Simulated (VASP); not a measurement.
# K2H4Pt (P1) in VASP: single point with r2SCAN

Aim: the single point of K2H4Pt with r2SCAN.

All numbers are computed with VASP 6.6.1; they aren't measurements. Logs are shortened: lines on timing, memory, paths and dates and some standing lists are left out, and cuts for length are marked.

**1. The cell of the first run**

The typed cell holds 7 atoms: a = 5.599 Å, b = 5.599 Å, c = 5.599 Å, α = 118.25°, β = 118.25°, γ = 93.06°.

**2. Single point, r2SCAN**

Contents of POSCAR:

```
K2H4Pt
1.0
   -2.8731042094      2.8731042094      3.8518566442
    2.8731042094     -2.8731042094      3.8518566442
    2.8731042094      2.8731042094     -3.8518566442
K H Pt
2 4 1
Direct
    0.2478618319      0.7438588080      0.5101920756
    0.7398855053      0.2586152835      0.5088062922
    0.1643651429      0.7663963864     -0.0527932469
    0.2503111989      0.1851628485      0.4142126123
    0.8442757905      0.2355940746      0.0549893037
    0.7396283536      0.8037029526      0.5644828317
    0.0024629093     -0.0004485757     -0.0037088804
```

Contents of INCAR.step1:

```
SYSTEM = K2H4Pt
PREC = Accurate ; ENCUT = 520
ISMEAR = -1 ; SIGMA = 0.052
LREAL = .FALSE. ; LASPH = .TRUE.
NELM = 100 ; NBANDS = 25
GGA = PE ; ALGO = Normal
EDIFF = 1E-4 ; LWAVE = .TRUE.
LCHARG = .FALSE.
```

Contents of INCAR.step2:

```
SYSTEM = K2H4Pt
PREC = Accurate ; ENCUT = 520
EDIFF = 1E-7 ; ISMEAR = -1
SIGMA = 0.052 ; LREAL = .FALSE.
LASPH = .TRUE. ; NELM = 100
ALGO = Normal ; ISIF = 2
LWAVE = .FALSE. ; LCHARG = .FALSE.
METAGGA = R2SCAN ; LMIXTAU = .TRUE.
NBANDS = 25 ; ISTART = 1
```

Contents of KPOINTS:

```
Automatic mesh
0
G
  4 4 4
  0 0 0
```

Potentials or basis: VASP PAW PBE potentials, release 64 (K_sv, H, Pt).

Command:

```
> cat potpaw_PBE.64/K_sv/POTCAR potpaw_PBE.64/H/POTCAR potpaw_PBE.64/Pt/POTCAR > POTCAR
> cp INCAR.step1 INCAR
> mpirun -np 1 vasp_std > vasp.out
> cp INCAR.step2 INCAR
> mpirun -np 1 vasp_std > vasp.out
```

OUTCAR:

```text
SYSTEM = K2H4Pt
   PREC = Accurate
   ENCUT = 520
   EDIFF = 1E-7
   ISMEAR = -1
   LREAL = .FALSE.
   LASPH = .TRUE.
   NELM = 100
   ISIF = 2
   METAGGA = R2SCAN
   ISTART = 1

 ion  position               nearest neighbor table
   1  0.248  0.744  0.510-   7 3.38   7 3.44   7 3.48   7 3.55
   2  0.740  0.259  0.509-   7 3.40   7 3.41   7 3.45   7 3.57
   3  0.164  0.766  0.947-   7 1.62
   4  0.250  0.185  0.414-   7 1.72
   5  0.844  0.236  0.055-   7 1.62
   6  0.740  0.804  0.564-   7 1.78
   7  0.002  1.000  0.996-   3 1.62   5 1.62   4 1.72   6 1.78   1 3.38   2 3.40   2 3.41   1 3.44
                             2 3.45   1 3.48   1 3.55   2 3.57

  LATTYP: Found a body centered tetragonal cell.
 ALAT       =     5.7462084188
 C/A-ratio  =     1.3406602627

  Lattice vectors:

 A1 = (  -2.8731042094,   2.8731042094,   3.8518566442)
 A2 = (   2.8731042094,  -2.8731042094,   3.8518566442)
 A3 = (   2.8731042094,   2.8731042094,  -3.8518566442)

Analysis of symmetry for initial positions (statically):
=====================================================================
 Subroutine PRICEL returns:
 Original cell was already a primitive cell.

 Routine SETGRP: Setting up the symmetry group for a
 body centered tetragonal supercell.

 Subroutine GETGRP returns: Found  1 space group operations
 (whereof  1 operations were pure point group operations)
 out of a pool of 16 trial point group operations.

The static configuration has the point symmetry C_1 .

Analysis of symmetry for dynamics (positions and initial velocities):
=====================================================================
 Subroutine PRICEL returns:
 Original cell was already a primitive cell.

 Routine SETGRP: Setting up the symmetry group for a
 body centered tetragonal supercell.

 Subroutine GETGRP returns: Found  1 space group operations
 (whereof  1 operations were pure point group operations)
 out of a pool of 16 trial point group operations.

The dynamic configuration has the point symmetry C_1 .

 Subroutine INISYM returns: Found  1 space group operations
 (whereof  1 operations are pure point group operations),
 and found     1 'primitive' translations

----------------------------------------------------------------------------------------

                                     Primitive cell

  volume of cell :     127.1841

  direct lattice vectors                    reciprocal lattice vectors
    -2.873104209  2.873104209  3.851856644     0.000000000  0.174027798  0.129807531
     2.873104209 -2.873104209  3.851856644     0.174027798  0.000000000  0.129807531
     2.873104209  2.873104209 -3.851856644     0.174027798  0.174027798  0.000000000

  length of vectors
     5.598772652  5.598772652  5.598772652     0.217107507  0.217107507  0.246112473

  position of ions in fractional coordinates (direct lattice)
     0.247861832  0.743858808  0.510192076
     0.739885505  0.258615283  0.508806292
     0.164365143  0.766396386  0.947206753
     0.250311199  0.185162848  0.414212612
     0.844275790  0.235594075  0.054989304
     0.739628354  0.803702953  0.564482832
     0.002462909  0.999551424  0.996291120

  ion indices of the primitive-cell ions
   primitive index   ion index
                 1           1
                 2           2
                 3           3
                 4           4
                 5           5
                 6           6
                 7           7

----------------------------------------------------------------------------------------

 KPOINTS: Automatic mesh

Automatic generation of k-mesh.
 Grid dimensions read from file:
 generate k-points for:    4    4    4

 Generating k-lattice:

  Cartesian coordinates                     Fractional coordinates (reciprocal lattice)
     0.000000000  0.043506950  0.032451883     0.250000000  0.000000000 -0.000000000
     0.043506950  0.000000000  0.032451883     0.000000000  0.250000000 -0.000000000
     0.043506950  0.043506950  0.000000000     0.000000000  0.000000000  0.250000000

  Length of vectors
     0.054276877  0.054276877  0.061528118

  Shift w.r.t. Gamma in fractional coordinates (k-lattice)
     0.000000000  0.000000000  0.000000000

 Subroutine IBZKPT returns following result:
 ===========================================

 Found     36 irreducible k-points:

 Following reciprocal coordinates:
            Coordinates               Weight
  0.000000  0.000000  0.000000      1.000000
  0.250000 -0.000000  0.000000      2.000000
 -0.000000  0.250000  0.000000      2.000000
 -0.000000  0.250000 -0.250000      2.000000
  0.250000 -0.000000 -0.250000      2.000000
  0.500000 -0.000000  0.000000      1.000000
[... 16 lines left out ...]
  0.000000  0.000000 -0.250000      2.000000
  0.500000  0.500000  0.000000      1.000000
 [... further k-points ...]
   k-points           NKPTS =     36   k-points in BZ     NKDIM =     36   number of bands    NBANDS=     25
   number of dos      NEDOS =    301   number of ions     NIONS =      7
   total plane-waves  NPLWV =  74088
   dimension x,y,z NGX =    42 NGY =   42 NGZ =   42
   dimension x,y,z NGXF=    84 NGYF=   84 NGZF=   84
   ions per type =               2   4   1
   NGX,Y,Z   is equivalent  to a cutoff of  12.47, 12.47, 12.47 a.u.
   NGXF,Y,Z  is equivalent  to a cutoff of  24.94, 24.94, 24.94 a.u.
 SYSTEM =  K2H4Pt
   PREC   = accura    normal or accurate (medium, high low for compatibility)
   ISTART =      1    job   : 0-new  1-cont  2-samecut
   ICHARG =      0    charge: 1-file 2-atom 10-const
   ISPIN  =      1    spin polarized calculation?
   LNONCOLLINEAR =      F non collinear calculations
   LSORBIT =      F    spin-orbit coupling
   LASPH  =      T    aspherical Exc in radial PAW
   ENCUT  =  520.0 eV  38.22 Ry    6.18 a.u.  10.41 10.41 10.41*2*pi/ulx,y,z
   NELM   =    100;   NELMIN=  2; NELMDL=  0     # of ELM steps
   EDIFF  = 0.1E-06   stopping-criterion for ELM
   LREAL  =      F    real-space projection
   EDIFFG = 0.1E-05   stopping-criterion for IOM
   NSW    =      0    number of steps for IOM
   IBRION =     -1    ionic relax: 0-MD 1-quasi-New 2-CG
   NFREE  =      0    steps in history (QN), initial steepest desc. (CG)
   ISIF   =      2    stress and relaxation
   ISYM   =      2    0-nonsym 1-usesym 2-fastsym
   POTIM  = 0.5000    time-step for ionic-motion
   TEBEG  =    0.0;   TEEND  =   0.0 temperature during run
   PSTRESS=    0.0 pullay stress
   NELECT =      32.0000    total number of electrons
   NUPDOWN=      -1.0000    fix difference up-down
   EMIN   =  10.00;   EMAX   =-10.00  energy-range for DOS
   EFERMI =   0.00;   METHOD = LEGACY
   ISMEAR =    -1;   SIGMA  =   0.05  broadening in eV -4-tet -1-fermi 0-gaus
   EFERMI_NEDOS =   21; number of points for ismear=-14 and -15
   IALGO  =     38    algorithm
   IMIX   =      4    mixing-type and parameters
     AMIX     =   0.40;   BMIX     =  1.00
     AMIX_MAG =   1.60;   BMIX_MAG =  1.00
  volume/ion in A,a.u.               =      18.17       122.61
  Fermi-wavevector in a.u.,A,eV,Ry     =   1.033508  1.953047 14.532912  1.068139
  Thomas-Fermi vector in A             =   2.167758
   LORBIT       =      0    0 simple, 1 ext, 2 COOP (PROOUT), +10 PAW based schemes
   METAGGA = R2SCAN    functional components
   LHFCALC =     F    Hartree Fock is set to
   AEXX    =    0.0000 exact exchange contribution
   IVDW    =     0    specifies the selected vdW correction
   LEPSILON=     F    determine dielectric tensor
   LRPA    =     F    only Hartree local field effects (RPA)
 non-spin polarized calculation
  energy-cutoff  :      520.00
  volume of cell :      127.18
 maximum number of plane-waves:      3463
 NGX is ok and might be reduce to    42
   NGX = 21   NGY = 21   NGZ = 21

 number of electron      32.0000001 magnetization

 Free energy of the ion-electron system (eV)
  ---------------------------------------------------
  ext. energy  EPLUGINS =         0.00000000
  ---------------------------------------------------
  free energy    TOTEN  =       -80.49437702 eV

  energy without entropy =      -80.49437702  energy(sigma->0) =      -80.49437702

 E-fermi :  -0.0856     XC(G=0):  -8.0249

 val. band max:       -1.3520483873   @ k =   0.5000   0.5000   0.2500
 cond. band min:       1.6791698484   @ k =   0.5000   0.5000   0.5000
 fundamental gap:      3.0312182357
 Fermi energy:        -0.0855680066

 k-point     1 :       0.0000    0.0000    0.0000
  band No.  band energies     occupation
      1     -31.0495      2.00000
      2     -31.0129      2.00000
      3     -13.8712      2.00000
      4     -13.8494      2.00000
      5     -13.8469      2.00000
      6     -13.7448      2.00000
[... 17 lines left out ...]
     24       8.2118      0.00000
     25       8.3151      0.00000

 k-point     2 :       0.2500   -0.0000    0.0000
  band No.  band energies     occupation
      1     -31.0440      2.00000
      2     -31.0180      2.00000
      3     -13.8513      2.00000
      4     -13.8369      2.00000
      5     -13.8344      2.00000
      6     -13.7700      2.00000
[... 17 lines left out ...]
     24       7.8337      0.00000
     25       7.9570      0.00000

 k-point     3 :      -0.0000    0.2500    0.0000
  band No.  band energies     occupation
      1     -31.0440      2.00000
      2     -31.0179      2.00000
      3     -13.8472      2.00000
      4     -13.8395      2.00000
      5     -13.8360      2.00000
      6     -13.7688      2.00000
[... 552 lines left out ...]
 k-point    23 :       0.0000    0.0000   -0.2500
  band No.  band energies     occupation
      1     -31.0446      2.00000
      2     -31.0172      2.00000
      3     -13.8867      2.00000
      4     -13.8570      2.00000
      5     -13.8430      2.00000
      6     -13.7763      2.00000
[... 17 lines left out ...]
     24       7.9372      0.00000
     25       8.2081      0.00000

 k-point    24 :       0.5000    0.5000    0.0000
  band No.  band energies     occupation
      1     -31.0394      2.00000
      2     -31.0218      2.00000
      3     -13.9416      2.00000
      4     -13.9022      2.00000
      5     -13.8634      2.00000
      6     -13.7340      2.00000
[... 17 lines left out ...]
     24       7.6266      0.00000
     25       8.6244      0.00000

 [... further k-points ...]
[... 5 lines left out ...]
  --------------------------------------------------------------------------------------
  -------------------------------------------------------------------------------------
  Total       -0.1542274     -2.0433502      0.6629707     -2.8772663      0.1519108      0.0122833
  in kB       -1.9428493    -25.7407098      8.3516451    -36.2458075      1.9136670      0.1547363
  external PRESSURE =      -6.4439713 kB  Pullay stress =       0.0000000 kB

 VOLUME and BASIS-vectors are now :
 -----------------------------------------------------------------------------
  energy-cutoff  :      520.00
  volume of cell :      127.18
      direct lattice vectors                 reciprocal lattice vectors
    -2.873104209  2.873104209  3.851856644     0.000000000  0.174027798  0.129807531
     2.873104209 -2.873104209  3.851856644     0.174027798  0.000000000  0.129807531
     2.873104209  2.873104209 -3.851856644     0.174027798  0.174027798  0.000000000

 POSITION                                       TOTAL-FORCE (eV/Angst)
 -----------------------------------------------------------------------------------
      2.89089      0.04078      1.85478         0.073571     -0.089091      0.129639
      0.07911      2.84459      1.88623        -0.213094      0.105542      0.150406
      4.45112      0.99173     -0.06334        -0.281067      0.368046      0.009622
      1.00290      1.37725      0.08190        -0.487614     -1.042298     -0.154227
     -1.59082      1.90680      3.94769         0.257264     -0.405003     -0.062179
      1.80591      1.43772      3.77038         0.678116      1.280167      0.189982
      5.72719     -0.00229      0.02204        -0.027175     -0.217362     -0.263243
 -----------------------------------------------------------------------------------
    total drift:                                0.000208     -0.000407     -0.000007

  FREE ENERGIE OF THE ION-ELECTRON SYSTEM (eV)
  ---------------------------------------------------
  free  energy   TOTEN  =       -80.4943770185 eV

  energy  without entropy=      -80.4943770185  energy(sigma->0) =      -80.49437702
```

It took 3.9 min on 1 thread of Intel Xeon 6975P-C (Granite Rapids), shared host; peak memory 0.35 GiB.

What came out:

- Free energy: -80.4944 eV
- Pressure: -0.6 GPa
- Largest force: 1.461 eV/Å
- Band gap on the k mesh: 3.03 eV (least direct gap 3.06 eV)

Forces on the atoms (eV/Å):
```
K    0.074 -0.089  0.130
K   -0.213  0.106  0.150
H   -0.281  0.368  0.010
H   -0.488 -1.042 -0.154
H    0.257 -0.405 -0.062
H    0.678  1.280  0.190
Pt  -0.027 -0.217 -0.263
```

Caveat: the PAW data sets were made with another functional, which shifts forces and pressure a little; spin-orbit coupling is left out, which moves the levels of the heavy elements. A k mesh can miss the band edges.
